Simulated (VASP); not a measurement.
# TaW (Cmmm) in VASP: further runs, part 2 of 2

VASP 6.6.1. Earlier steps stand in the parts before.

## Step 3: Single point, r2SCAN (equal strain along all axes, cell held: +2.0 %)

Contents of POSCAR:

```
TaW
1.0
    3.2916107519      0.0000000000      0.0000000000
    0.0000000000      4.6992863012      0.0000000000
    0.0000000000      0.0000000000      4.6061997052
Ta W
2 2
Direct
    0.0000000000      0.0000000000      0.0000000000
    0.5000000000      0.5000000000      0.0000000000
    0.5000000000      0.0000000000      0.5000000000
    0.0000000000      0.5000000000      0.5000000000
```

Contents of INCAR.step1:

```
  PREC = Accurate
  ENCUT = 520
  ISMEAR = 0
  SIGMA = 0.1
  LREAL = F
  LASPH = T
  NELM = 100
  NBANDS = 33
  GGA = PE
  ALGO = Normal
  EDIFF = 1E-4
  LWAVE = T
  LCHARG = F
```

Contents of INCAR.step2:

```
  PREC = Accurate
  ENCUT = 520
  EDIFF = 1E-6
  ISMEAR = 0
  SIGMA = 0.1
  LREAL = F
  LASPH = T
  NELM = 100
  ALGO = Normal
  ISIF = 2
  LWAVE = F
  LCHARG = T
  METAGGA = R2SCAN
  LMIXTAU = T
  LELF = T
  LVHAR = T
  NBANDS = 33
  ISTART = 1
```

Contents of KPOINTS:

```
regular mesh
0
Gamma
  14 10 10
```

Potentials or basis: VASP PAW PBE potentials, release 64 (Ta_pv, W_sv).

On the command line:

```console
$ cat potpaw_PBE.64/Ta_pv/POTCAR potpaw_PBE.64/W_sv/POTCAR > POTCAR
$ cp INCAR.step1 INCAR
$ mpirun -np 1 vasp_std > vasp.out
$ cp INCAR.step2 INCAR
$ mpirun -np 1 vasp_std > vasp.out
```

OUTCAR:

```text
PREC = Accurate
   ENCUT = 520
   EDIFF = 1E-6
   ISMEAR = 0
   LREAL = F
   LASPH = T
   NELM = 100
   ISIF = 2
   METAGGA = R2SCAN
   ISTART = 1

 ion  position               nearest neighbor table
   1  0.000  0.000  0.000-   3 2.83   3 2.83   3 2.83   3 2.83   2 2.87   2 2.87   2 2.87   2 2.87
                             4 3.29   4 3.29   4 3.29   4 3.29
   2  0.500  0.500  0.000-   4 2.83   4 2.83   4 2.83   4 2.83   1 2.87   1 2.87   1 2.87   1 2.87
                             3 3.29   3 3.29   3 3.29   3 3.29
   3  0.500  0.000  0.500-   1 2.83   1 2.83   1 2.83   1 2.83   4 2.87   4 2.87   4 2.87   4 2.87
                             2 3.29   2 3.29   2 3.29   2 3.29
   4  0.000  0.500  0.500-   2 2.83   2 2.83   2 2.83   2 2.83   3 2.87   3 2.87   3 2.87   3 2.87
                             1 3.29   1 3.29   1 3.29   1 3.29

  LATTYP: Found a simple orthorhombic cell.
 ALAT       =     3.2916107519
 B/A-ratio  =     1.3993755800
 C/A-ratio  =     1.4276555326

  Lattice vectors:

 A1 = (  -3.2916107519,   0.0000000000,   0.0000000000)
 A2 = (   0.0000000000,   0.0000000000,   4.6061997052)
 A3 = (   0.0000000000,   4.6992863012,   0.0000000000)

Analysis of symmetry for initial positions (statically):
=====================================================================
 Subroutine PRICEL returns following result:

  LATTYP: Found a base centered orthorhombic cell.
 ALAT       =     3.2916107519
 B/A-ratio  =     1.4276555326
 C/A-ratio  =     1.3993755800

  Lattice vectors:

 A1 = (   1.6458053759,  -2.3496431506,   0.0000000000)
 A2 = (   1.6458053759,   2.3496431506,   0.0000000000)
 A3 = (   0.0000000000,   0.0000000000,   4.6061997052)

   2 primitive cells build up your supercell.

 Routine SETGRP: Setting up the symmetry group for a
 simple orthorhombic supercell.

 Subroutine GETGRP returns: Found  8 space group operations
 (whereof  8 operations were pure point group operations)
 out of a pool of  8 trial point group operations.

[... 143 lines left out ...]
   IALGO  =     38    algorithm
   IMIX   =      4    mixing-type and parameters
     AMIX     =   0.40;   BMIX     =  1.00
     AMIX_MAG =   1.60;   BMIX_MAG =  1.00
  volume/ion in A,a.u.               =      17.81       120.20
  Fermi-wavevector in a.u.,A,eV,Ry     =   1.454802  2.749176 28.796021  2.116448
  Thomas-Fermi vector in A             =   2.571910
   LORBIT       =      0    0 simple, 1 ext, 2 COOP (PROOUT), +10 PAW based schemes
   METAGGA = R2SCAN    functional components
   LHFCALC =     F    Hartree Fock is set to
   AEXX    =    0.0000 exact exchange contribution
   IVDW    =     0    specifies the selected vdW correction
   LEPSILON=     F    determine dielectric tensor
   LRPA    =     F    only Hartree local field effects (RPA)
 non-spin polarized calculation
 Gauss-broadening in eV      SIGMA  =   0.10
  energy-cutoff  :      520.00
  volume of cell :       71.25
 maximum number of plane-waves:      1944
   NGX = 13   NGY = 17   NGZ = 17

 number of electron      50.0000012 magnetization

 Free energy of the ion-electron system (eV)
  ---------------------------------------------------
  ext. energy  EPLUGINS =         0.00000000
  ---------------------------------------------------
  free energy    TOTEN  =      -199.95229369 eV

  energy without entropy =     -199.93593463  energy(sigma->0) =     -199.94411416

 E-fermi :   7.2206     XC(G=0): -14.0223

 val. band max:        7.2171476749   @ k =   0.0714   0.5000   0.0000
 cond. band min:       7.2206828507   @ k =   0.2857   0.1000   0.0000
 fundamental gap:      0.0035351758
 Fermi energy:         7.2206446944

 k-point     1 :       0.0000    0.0000    0.0000
  band No.  band energies     occupation
      1     -68.1732      2.00000
      2     -68.1001      2.00000
      3     -32.0698      2.00000
      4     -31.7823      2.00000
      5     -31.7562      2.00000
      6     -31.6172      2.00000
[... 853 lines left out ...]
     32      11.4671      0.00000
     33      11.7045      0.00000

 [... further k-points ...]

------------------------ aborting loop because EDIFF is reached ----------------------------------------

  FORCE on cell =-STRESS in cart. coord.  units (eV):
  Direction    XX          YY          ZZ          XY          YZ          ZX
  --------------------------------------------------------------------------------------
  -------------------------------------------------------------------------------------
  Total       -5.6477282     -5.5153540     -5.8996675      0.0000000      0.0000000      0.0000000
  in kB     -126.9992725   -124.0226003   -132.6645775      0.0000000      0.0000000      0.0000000
  external PRESSURE =    -127.8954834 kB  Pullay stress =       0.0000000 kB

 VOLUME and BASIS-vectors are now :
 -----------------------------------------------------------------------------
  energy-cutoff  :      520.00
  volume of cell :       71.25
      direct lattice vectors                 reciprocal lattice vectors
     3.291610752  0.000000000  0.000000000     0.303802629  0.000000000  0.000000000
     0.000000000  4.699286301  0.000000000     0.000000000  0.212798271  0.000000000
     0.000000000  0.000000000  4.606199705     0.000000000  0.000000000  0.217098707

 POSITION                                       TOTAL-FORCE (eV/Angst)
 -----------------------------------------------------------------------------------
      0.00000      0.00000      0.00000        -0.000000      0.000000      0.000000
      1.64581      2.34964      0.00000        -0.000000     -0.000000      0.000000
      1.64581      0.00000      2.30310         0.000000      0.000000     -0.000000
      0.00000      2.34964      2.30310        -0.000000     -0.000000      0.000000
 -----------------------------------------------------------------------------------
    total drift:                                0.000000     -0.000000     -0.000000

  FREE ENERGIE OF THE ION-ELECTRON SYSTEM (eV)
  ---------------------------------------------------
  free  energy   TOTEN  =      -199.9522936937 eV

  energy  without entropy=     -199.9359346278  energy(sigma->0) =     -199.94411416
```

OUTCAR.step1:

```text
PREC = Accurate
   ENCUT = 520
   ISMEAR = 0
   LREAL = F
[... 1118 lines left out ...]
      0.00000      0.00000      0.00000         0.000000      0.000000      0.000000
      1.64581      2.34964      0.00000         0.000000     -0.000000     -0.000000
      1.64581      0.00000      2.30310        -0.000000      0.000000     -0.000000
      0.00000      2.34964      2.30310         0.000000      0.000000      0.000000
 -----------------------------------------------------------------------------------
    total drift:                                0.000000     -0.000000     -0.000000

  FREE ENERGIE OF THE ION-ELECTRON SYSTEM (eV)
  ---------------------------------------------------
  free  energy   TOTEN  =       -49.6866141315 eV

  energy  without entropy=      -49.6689616810  energy(sigma->0) =      -49.67778791
```

OSZICAR.step1:

```text
N       E                     dE             d eps       ncg     rms          rms(c)
DAV:   1     0.563344402663E+03    0.56334E+03   -0.28802E+04 19136   0.167E+03
DAV:   2    -0.261756673162E+02   -0.58952E+03   -0.57378E+03 20567   0.513E+02
DAV:   3    -0.514749022976E+02   -0.25299E+02   -0.24096E+02 23409   0.102E+02
DAV:   4    -0.520481611427E+02   -0.57326E+00   -0.56638E+00 22832   0.145E+01
DAV:   5    -0.520609028167E+02   -0.12742E-01   -0.12723E-01 23940   0.201E+00    0.312E+01
DAV:   6    -0.502564055095E+02    0.18045E+01   -0.39311E+00 23866   0.133E+01    0.126E+01
DAV:   7    -0.499973503684E+02    0.25906E+00   -0.30755E+00 24710   0.859E+00    0.449E+00
DAV:   8    -0.496887724121E+02    0.30858E+00   -0.10884E+00 24075   0.544E+00    0.122E+00
DAV:   9    -0.496865241959E+02    0.22482E-02   -0.48933E-02 22324   0.119E+00    0.557E-01
DAV:  10    -0.496866333339E+02   -0.10914E-03   -0.22129E-03 24954   0.302E-01    0.149E-01
DAV:  11    -0.496866141315E+02    0.19202E-04   -0.18125E-04 16726   0.974E-02
   1 F= -.49686614E+02 E0= -.49677788E+02  d E =-.176525E-01
```

Run time: 41 min. Hardware: 1 thread of Oxide Virtual Turin-like, shared host; peak memory 0.59 GiB.

Results:

| Item | Value |
| --- | --- |
| Free energy | -199.9523 eV |
| Pressure | -12.8 GPa |
| Band gap on the k mesh | zero (bands 25 and 26 overlap by 2.80 eV) |

Stress tensor (GPa, compression positive):
```
-12.70   0.00   0.00
  0.00 -12.40   0.00
  0.00   0.00 -13.27
```

Caveat: the cell differs from its parent crystal (equal strain along all axes, cell held: +2.0 %); the cell stands under tension; the PAW data sets were made with another functional, which shifts forces and pressure a little; spin-orbit coupling is left out, which moves the levels of the heavy elements.

The gap in the log of VASP goes by the Fermi energy; the results here count the filled bands.